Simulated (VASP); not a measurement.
# C on the N site in a supercell of GaN, part 13 of 17

Wanted: what C on the N site costs in GaN and how the lattice relaxes round it. The start is a cell from a database of measured crystal structures.

VASP 6.6.1, plane waves and PAW; the level of theory is named at each step.

Still holding for the runs below: The k-mesh is coarse for exact exchange; levels may shift by about 0.1 eV on a finer one.

So far. Step 19 (Perfect supercell, share of exact exchange, functional …): Energy at zero smearing: -508.40067 eV. Step 20 (Defect, share of exact exchange, functional HSE06 …): Energy at zero smearing: -502.45424 eV.

The database entry behind the starting cell differs from later determinations by our own check (about 0.3 % short, ideal inner coordinate), so it need not match the best structure at ambient conditions.

### Step 21. Perfect supercell, share of exact exchange, functional HSE06, share of exact exchange 0.25

This step: HSE06; plane waves and PAW (Ga, N) (VASP 6.6.1).

System of this step: GaN. The cell holds 72 atoms: 36 Ga and 36 N. Cell: a = 9.742 Å, b = 9.742 Å, c = 10.566 Å, α = 90.0°, β = 90.0°, γ = 120.0°. It derives from GaN.

The input, INCAR:

```
SYSTEM = GaN
PREC = Normal
ENCUT = 400
EDIFF = 1E-04
NELM = 100
ISMEAR = 0
SIGMA = 0.05
LREAL = Auto
ALGO = All
LHFCALC = .TRUE.
AEXX = 0.25
GGA = PE
HFSCREEN = 0.2
LASPH = .TRUE.
NBANDS = 194
PRECFOCK = Fast
LORBIT = 11
LWAVE = .FALSE.
LCHARG = .FALSE.
ISYM = 0
```

The input, POSCAR:

```
GaN
1.0
    9.7424511399      0.0000000000      0.0000000000
   -4.8712255698      8.4372101820      0.0000000000
    0.0000000000      0.0000000000     10.5659880522
Ga N
36 36
Direct
    0.2222222222      0.1111111111      0.2495338676
    0.2222222222      0.1111111111      0.7495338676
    0.2222222222      0.4444444444      0.2495338676
    0.2222222222      0.4444444444      0.7495338676
    0.2222222222      0.7777777778      0.2495338676
    0.2222222222      0.7777777778      0.7495338676
    0.5555555556      0.1111111111      0.2495338676
    0.5555555556      0.1111111111      0.7495338676
    0.5555555556      0.4444444444      0.2495338676
    0.5555555556      0.4444444444      0.7495338676
    0.5555555556      0.7777777778      0.2495338676
    0.5555555556      0.7777777778      0.7495338676
    0.8888888889      0.1111111111      0.2495338676
    0.8888888889      0.1111111111      0.7495338676
    0.8888888889      0.4444444444      0.2495338676
    0.8888888889      0.4444444444      0.7495338676
    0.8888888889      0.7777777778      0.2495338676
    0.8888888889      0.7777777778      0.7495338676
    0.1111111111      0.2222222222      0.4995338676
    0.1111111111      0.2222222222      0.9995338676
    0.1111111111      0.5555555556      0.4995338676
    0.1111111111      0.5555555556      0.9995338676
    0.1111111111      0.8888888889      0.4995338676
    0.1111111111      0.8888888889      0.9995338676
    0.4444444444      0.2222222222      0.4995338676
    0.4444444444      0.2222222222      0.9995338676
    0.4444444444      0.5555555556      0.4995338676
    0.4444444444      0.5555555556      0.9995338676
    0.4444444444      0.8888888889      0.4995338676
    0.4444444444      0.8888888889      0.9995338676
    0.7777777778      0.2222222222      0.4995338676
    0.7777777778      0.2222222222      0.9995338676
    0.7777777778      0.5555555556      0.4995338676
    0.7777777778      0.5555555556      0.9995338676
    0.7777777778      0.8888888889      0.4995338676
    0.7777777778      0.8888888889      0.9995338676
    0.2222222222      0.1111111111      0.4379661324
    0.2222222222      0.1111111111      0.9379661324
    0.2222222222      0.4444444444      0.4379661324
    0.2222222222      0.4444444444      0.9379661324
    0.2222222222      0.7777777778      0.4379661324
    0.2222222222      0.7777777778      0.9379661324
    0.5555555556      0.1111111111      0.4379661324
    0.5555555556      0.1111111111      0.9379661324
    0.5555555556      0.4444444444      0.4379661324
    0.5555555556      0.4444444444      0.9379661324
    0.5555555556      0.7777777778      0.4379661324
    0.5555555556      0.7777777778      0.9379661324
    0.8888888889      0.1111111111      0.4379661324
    0.8888888889      0.1111111111      0.9379661324
    0.8888888889      0.4444444444      0.4379661324
    0.8888888889      0.4444444444      0.9379661324
    0.8888888889      0.7777777778      0.4379661324
    0.8888888889      0.7777777778      0.9379661324
    0.1111111111      0.2222222222      0.1879661324
    0.1111111111      0.2222222222      0.6879661324
    0.1111111111      0.5555555556      0.1879661324
    0.1111111111      0.5555555556      0.6879661324
    0.1111111111      0.8888888889      0.1879661324
    0.1111111111      0.8888888889      0.6879661324
    0.4444444444      0.2222222222      0.1879661324
    0.4444444444      0.2222222222      0.6879661324
    0.4444444444      0.5555555556      0.1879661324
    0.4444444444      0.5555555556      0.6879661324
    0.4444444444      0.8888888889      0.1879661324
    0.4444444444      0.8888888889      0.6879661324
    0.7777777778      0.2222222222      0.1879661324
    0.7777777778      0.2222222222      0.6879661324
    0.7777777778      0.5555555556      0.1879661324
    0.7777777778      0.5555555556      0.6879661324
    0.7777777778      0.8888888889      0.1879661324
    0.7777777778      0.8888888889      0.6879661324
```

The input, KPOINTS:

```
Automatic mesh
0
Gamma
1 1 1
0 0 0
```

Potentials, in the order of the species: Ga and N (PBE family, release 64).

Launch:

```bash
$ export OMP_NUM_THREADS=5
$ mpirun -np 1 vasp_gam
```

Log:

```text
[... set-up lines as in an earlier step ...]
 entering main loop
       N       E                     dE             d eps       ncg     rms           ort
SDA:   1    -0.525088521334E+03   -0.52509E+03    0.00000E+00   194   0.590E+01   0.000E+00
 gam= 0.000 g(H,U,f)=  0.543E+01 0.468E+00 0.943E-14 ort(H,U,f) = 0.000E+00 0.000E+00 0.000E+00
 gam= 0.000 trial= 0.400  step=  0.7937 mean=  0.4000
CGA:   2    -0.527433652492E+03   -0.23451E+01   -0.23397E+01   194   0.748E+00   0.306E-01
 gam= 0.127 g(H,U,f)=  0.479E+00 0.269E+00 0.388E-15 ort(H,U,f) =-0.285E+00 0.315E+00 0.501E-15
 gam= 0.127 trial= 0.439  step=  0.6229 mean=  0.4394
CGA:   3    -0.527669530452E+03   -0.23588E+00   -0.23421E+00   194   0.159E+00   0.143E-01
 gam= 0.213 g(H,U,f)=  0.130E+00 0.290E-01 0.662E-13 ort(H,U,f) =-0.746E-01 0.888E-01 0.193E-12
 gam= 0.213 trial= 0.458  step=  0.8578 mean=  0.4577
CGA:   4    -0.527739732197E+03   -0.70202E-01   -0.69676E-01   194   0.261E-01   0.246E-02
 gam= 0.164 g(H,U,f)=  0.212E-01 0.492E-02 0.200E-15 ort(H,U,f) =-0.159E-01 0.183E-01 0.854E-15
 gam= 0.164 trial= 0.498  step=  0.7471 mean=  0.4977
CGA:   5    -0.527749675685E+03   -0.99435E-02   -0.99146E-02   194   0.511E-02   0.207E-03
 gam= 0.195 g(H,U,f)=  0.429E-02 0.814E-03 0.489E-16 ort(H,U,f) =-0.279E-02 0.299E-02 0.262E-15
 gam= 0.195 trial= 0.523  step=  0.7327 mean=  0.5227
CGA:   6    -0.527751562820E+03   -0.18871E-02   -0.18861E-02   194   0.774E-03   0.800E-05
 gam= 0.152 g(H,U,f)=  0.628E-03 0.146E-03 0.106E-18 ort(H,U,f) =-0.537E-03 0.545E-03 0.107E-17
 gam= 0.152 trial= 0.544  step=  0.7575 mean=  0.5437
CGA:   7    -0.527751855426E+03   -0.29261E-03   -0.29365E-03   194   0.150E-03  -0.983E-05
 gam= 0.193 g(H,U,f)=  0.118E-03 0.315E-04 0.189E-20 ort(H,U,f) =-0.106E-03 0.958E-04-0.320E-19
 gam= 0.193 trial= 0.565  step=  0.7083 mean=  0.5651
CGA:   8    -0.527751908174E+03   -0.52748E-04   -0.52374E-04   194   0.364E-04   0.520E-05
 gam= 0.243 g(H,U,f)=  0.288E-04 0.760E-05 0.156E-19 ort(H,U,f) =-0.149E-04 0.201E-04-0.166E-19
 gam= 0.243 trial= 0.579  step=  0.5540 mean=  0.5794
 final diagonalization occupied
   1 F= -.52775191E+03 E0= -.52775191E+03  d E =-.390223E-11
```

Elapsed: 5.7 min, on 1 × NVIDIA H100 80GB HBM3, 81559 MiB with 1 MPI rank of AMD EPYC 7R13 (Zen 3), card shared with another run, shared host; peak memory 1.5 GiB.

OUTCAR, selected parts (step 21):

```text
 POSITION                                       TOTAL-FORCE (eV/Angst)
 -----------------------------------------------------------------------------------
      1.62374      0.93747      2.63657         0.000032     -0.000101     -0.028220
      1.62374      0.93747      7.91957        -0.000245      0.000108     -0.027814
      0.00000      3.74987      2.63657         0.000146     -0.000247     -0.028273
      0.00000      3.74987      7.91957         0.000198     -0.000362     -0.027844
     -1.62374      6.56227      2.63657         0.000022      0.000015     -0.028158
     -1.62374      6.56227      7.91957         0.000176     -0.000111     -0.027981
      4.87123      0.93747      2.63657         0.000109     -0.000044     -0.028104
      4.87123      0.93747      7.91957         0.000044     -0.000204     -0.027746
      3.24748      3.74987      2.63657         0.000284     -0.000077     -0.028100
      3.24748      3.74987      7.91957         0.000005     -0.000008     -0.027889
      1.62374      6.56227      2.63657         0.000353      0.000100     -0.028399
      1.62374      6.56227      7.91957         0.000247     -0.000085     -0.027902
      8.11871      0.93747      2.63657         0.000262     -0.000259     -0.028427
      8.11871      0.93747      7.91957         0.000597     -0.000142     -0.027797
[...]
-----------------------------------------------------------------------------------
    total drift:                               -0.000362     -0.000289      0.764104

  FREE ENERGIE OF THE ION-ELECTRON SYSTEM (eV)
  ---------------------------------------------------
  free  energy   TOTEN  =      -527.7519081736 eV

  energy  without entropy=     -527.7519081736  energy(sigma->0) =     -527.75190817

[... 2 parts as in an earlier step ...]

[... 1 further part left out ...]
[key lines of the parts left out:]
E-fermi :   2.0233
```

Energy at zero smearing: -527.75191 eV.

### Step 22. Defect, share of exact exchange, functional HSE06, share of exact exchange 0.25

This step: HSE06; plane waves and PAW (Ga, C, N) (VASP 6.6.1).

System of this step: Ga36CN35. The cell holds 72 atoms: 36 Ga, 1 C and 35 N. Its edges and angles: a = 9.742 Å, b = 9.742 Å, c = 10.566 Å, α = 90.0°, β = 90.0°, γ = 120.0°. It derives from GaN. Nearest the centre at fractional (0.222, 0.111, 0.438): C37 at 0.00 Å, Ga25 at 1.96 Å, Ga23 at 1.96 Å, Ga19 at 1.96 Å, Ga1 at 1.96 Å, N53 at 3.26 Å, N43 at 3.26 Å, N39 at 3.26 Å. The cell carries charge −1.

This cell carries charge -1, set by NELECT and balanced by a uniform background.

INCAR, as its differences from that of step 21:

```diff
@@ -1,2 +1,2 @@
-SYSTEM = GaN
+SYSTEM = Ga36CN35
 PREC = Normal
@@ -14,2 +14,3 @@
 LASPH = .TRUE.
+NELECT = 288
 NBANDS = 194
```

The input, POSCAR:

```
Ga36CN35
1.0
    9.7424511399      0.0000000000      0.0000000000
   -4.8712255698      8.4372101820      0.0000000000
    0.0000000000      0.0000000000     10.5659880522
Ga C N
36 1 35
Direct
    0.2220673183      0.1110455081      0.2522020163
    0.2220235360      0.1107959514      0.7473423536
    0.2213455365      0.4429051721      0.2502312880
    0.2220126724      0.4441967820      0.7495223191
    0.2215643496      0.7782816603      0.2502670909
    0.2222433283      0.7774582852      0.7494098334
    0.5548517615      0.1119141622      0.2502101767
    0.5555160381      0.1110545503      0.7493743004
    0.5550110253      0.4430575026      0.2502349110
    0.5556912929      0.4443044810      0.7495171429
    0.5556591401      0.7776668066      0.2504766758
    0.5556812671      0.7775719020      0.7491153431
    0.8900608851      0.1118236799      0.2502059189
    0.8886577711      0.1109783107      0.7493530600
    0.8889055927      0.4443887003      0.2497862830
    0.8888946307      0.4442828953      0.7494722354
    0.8904703287      0.7782905495      0.2502480381
    0.8890008382      0.7774880204      0.7494174039
    0.1126201349      0.2205698573      0.4992685582
    0.1109150457      0.2219492641      0.9984634216
    0.1112758304      0.5556051030      0.4995149905
    0.1112725405      0.5555429716      0.9998783780
    0.1130454997      0.8922573248      0.4991939701
    0.1112059620      0.8887507867      0.9984818519
    0.4410292918      0.2206921948      0.4991826449
    0.4442215641      0.2220689551      0.9985382671
    0.4439515467      0.5544958889      0.4988533147
    0.4444690744      0.5555130340      0.0000304886
    0.4440877212      0.8894702717      0.4986077873
    0.4445424198      0.8888613982      0.9999629462
    0.7776526401      0.2220815403      0.4995186903
    0.7776057558      0.2220295829      0.9998478198
    0.7777801552      0.5556792577      0.4995250917
    0.7776681873      0.5555593182      0.9999077864
    0.7791377917      0.8894701147      0.4985996092
    0.7778254277      0.8888106682      0.9999495550
    0.2221422891      0.1111986761      0.4383060754
    0.2220223619      0.1109172180      0.9366200317
    0.2216958636      0.4458393842      0.4383436333
    0.2226709157      0.4450493500      0.9379298185
    0.2218097894      0.7758037436      0.4383325983
    0.2228101691      0.7773709145      0.9378597952
    0.5574838854      0.1118169901      0.4383283907
    0.5557219044      0.1105728359      0.9378388097
    0.5576249151      0.4459276107      0.4383530104
    0.5558335435      0.4451106295      0.9379433306
    0.5557645272      0.7778018340      0.4385826833
    0.5556257681      0.7777238441      0.9379693434
    0.8874256812      0.1117646312      0.4382892098
    0.8879691126      0.1105508293      0.9377964728
    0.8889865685      0.4444825569      0.4382642957
    0.8888682325      0.4443674127      0.9380898964
    0.8877812356      0.7758056899      0.4383212036
    0.8881631390      0.7773677060      0.9378713789
    0.1103140345      0.2226631594      0.1850861683
    0.1099730744      0.2229622348      0.6901952551
    0.1112093857      0.5555531441      0.1880587539
    0.1109590833      0.5552703946      0.6883748326
    0.1107001160      0.8876755234      0.1850951284
    0.1102165814      0.8866588670      0.6901271463
    0.4454216421      0.2227533887      0.1851414150
    0.4462321114      0.2230740573      0.6901569760
    0.4443525972      0.5553891677      0.1884433172
    0.4444146894      0.5554132622      0.6879426879
    0.4445459900      0.8888991198      0.1884018916
    0.4445898924      0.8886573549      0.6877648230
    0.7775871331      0.2221032973      0.1880302653
    0.7777250952      0.2222204342      0.6883310793
    0.7777719388      0.5555322344      0.1880686608
    0.7778728099      0.5553040808      0.6883955753
    0.7779434345      0.8888048762      0.1883877750
    0.7777882271      0.8886414147      0.6877478793
```

KPOINTS is that of step 21.

Potentials, in the order of the species: Ga, C and N (PBE family, release 64).

Log:

```text
[... set-up lines as in an earlier step ...]
 entering main loop
       N       E                     dE             d eps       ncg     rms           ort
SDA:   1    -0.519053495028E+03   -0.51905E+03    0.00000E+00   194   0.588E+01   0.000E+00
 gam= 0.000 g(H,U,f)=  0.541E+01 0.463E+00 0.126E-10 ort(H,U,f) = 0.000E+00 0.000E+00 0.000E+00
 gam= 0.000 trial= 0.400  step=  0.7962 mean=  0.4000
CGA:   2    -0.521398079456E+03   -0.23446E+01   -0.23390E+01   194   0.733E+00   0.312E-01
 gam= 0.125 g(H,U,f)=  0.469E+00 0.263E+00 0.213E-16 ort(H,U,f) =-0.279E+00 0.310E+00 0.470E-18
 gam= 0.125 trial= 0.440  step=  0.6262 mean=  0.4396
CGA:   3    -0.521630307300E+03   -0.23223E+00   -0.23057E+00   194   0.160E+00   0.140E-01
 gam= 0.219 g(H,U,f)=  0.131E+00 0.291E-01 0.720E-15 ort(H,U,f) =-0.725E-01 0.865E-01 0.171E-14
 gam= 0.219 trial= 0.458  step=  0.8470 mean=  0.4583
CGA:   4    -0.521700070277E+03   -0.69763E-01   -0.69250E-01   194   0.267E-01   0.245E-02
 gam= 0.167 g(H,U,f)=  0.218E-01 0.494E-02 0.183E-18 ort(H,U,f) =-0.156E-01 0.181E-01 0.105E-17
 gam= 0.167 trial= 0.497  step=  0.7342 mean=  0.4972
CGA:   5    -0.521710065196E+03   -0.99949E-02   -0.99672E-02   194   0.537E-02   0.209E-03
 gam= 0.201 g(H,U,f)=  0.441E-02 0.957E-03 0.538E-16 ort(H,U,f) =-0.285E-02 0.306E-02 0.161E-15
 gam= 0.201 trial= 0.521  step=  0.7247 mean=  0.5209
CGA:   6    -0.521712027635E+03   -0.19624E-02   -0.19616E-02   194   0.875E-03   0.551E-05
 gam= 0.163 g(H,U,f)=  0.711E-03 0.164E-03 0.879E-21 ort(H,U,f) =-0.527E-03 0.532E-03 0.423E-19
 gam= 0.163 trial= 0.541  step=  0.6896 mean=  0.5412
CGA:   7    -0.521712328999E+03   -0.30136E-03   -0.30196E-03   194   0.200E-03  -0.815E-05
 gam= 0.229 g(H,U,f)=  0.155E-03 0.451E-04 0.423E-20 ort(H,U,f) =-0.111E-03 0.103E-03 0.115E-19
 gam= 0.229 trial= 0.556  step=  0.6271 mean=  0.5561
CGA:   8    -0.521712391380E+03   -0.62381E-04   -0.62273E-04   194   0.510E-04   0.302E-05
 gam= 0.255 g(H,U,f)=  0.401E-04 0.109E-04 0.205E-21 ort(H,U,f) =-0.228E-04 0.258E-04-0.122E-20
 gam= 0.255 trial= 0.563  step=  0.5889 mean=  0.5632
 final diagonalization occupied
   1 F= -.52171239E+03 E0= -.52171239E+03  d E =-.291332E-18
```

Run time: 4.4 min. Hardware: 1 × NVIDIA H100 80GB HBM3, 81559 MiB with 1 MPI rank; peak memory 1.5 GiB.

OUTCAR, selected parts (step 22):

```text
 POSITION                                       TOTAL-FORCE (eV/Angst)
 -----------------------------------------------------------------------------------
      1.62255      0.93691      2.66476        -0.000965     -0.000644      0.055395
      1.62334      0.93481      7.89641         0.003844      0.009164     -0.014754
     -0.00104      3.73688      2.64394        -0.003989     -0.003963     -0.012896
     -0.00084      3.74778      7.91944        -0.011302     -0.027159     -0.016608
     -1.63261      6.56653      2.64432        -0.012905     -0.003370     -0.013136
     -1.62198      6.55958      7.91826        -0.030567      0.003243     -0.012037
      4.86046      0.94424      2.64372        -0.000814      0.009833     -0.007945
      4.87112      0.93699      7.91788        -0.017109      0.028263     -0.012115
      3.24893      3.73817      2.64398         0.001572     -0.010855     -0.007360
      3.24949      3.74869      7.91939         0.007940     -0.033565     -0.015708
      1.62529      6.56134      2.64653        -0.000928      0.001878     -0.005243
      1.62597      6.56054      7.91514        -0.005108      0.001232     -0.016891
      8.12666      0.94348      2.64367         0.011038      0.009242     -0.009123
      8.11710      0.93635      7.91766         0.024350      0.028632     -0.005748
[...]
-----------------------------------------------------------------------------------
    total drift:                               -0.015552     -0.021754      0.485263

  FREE ENERGIE OF THE ION-ELECTRON SYSTEM (eV)
  ---------------------------------------------------
  free  energy   TOTEN  =      -521.7123913805 eV

  energy  without entropy=     -521.7123913805  energy(sigma->0) =     -521.71239138

[... 2 parts as in an earlier step ...]

[... 1 further part left out ...]
[key lines of the parts left out:]
E-fermi :   2.5133
```

Energy at zero smearing: -521.71239 eV.

(Continued in part 14 of 17.)

[Lines on the potential files, build, host, timing and source positions are cut from VASP's logs without a mark.]

[Logs are printed without paths, hosts, clocks, repeated set-up lines and the standing remarks that a program may print on its own settings, such as how far it seeks lower states.]

[Hosts, paths, dates, database ids (printed as entryN), source tags and the programs' standing remarks are cut or masked in the printed files.]

[In band tables of VASP the shares of atoms and orbitals are scaled to a sum of 1 inside the atoms' spheres.]

[Runs that stopped without an error message from VASP are left out.]
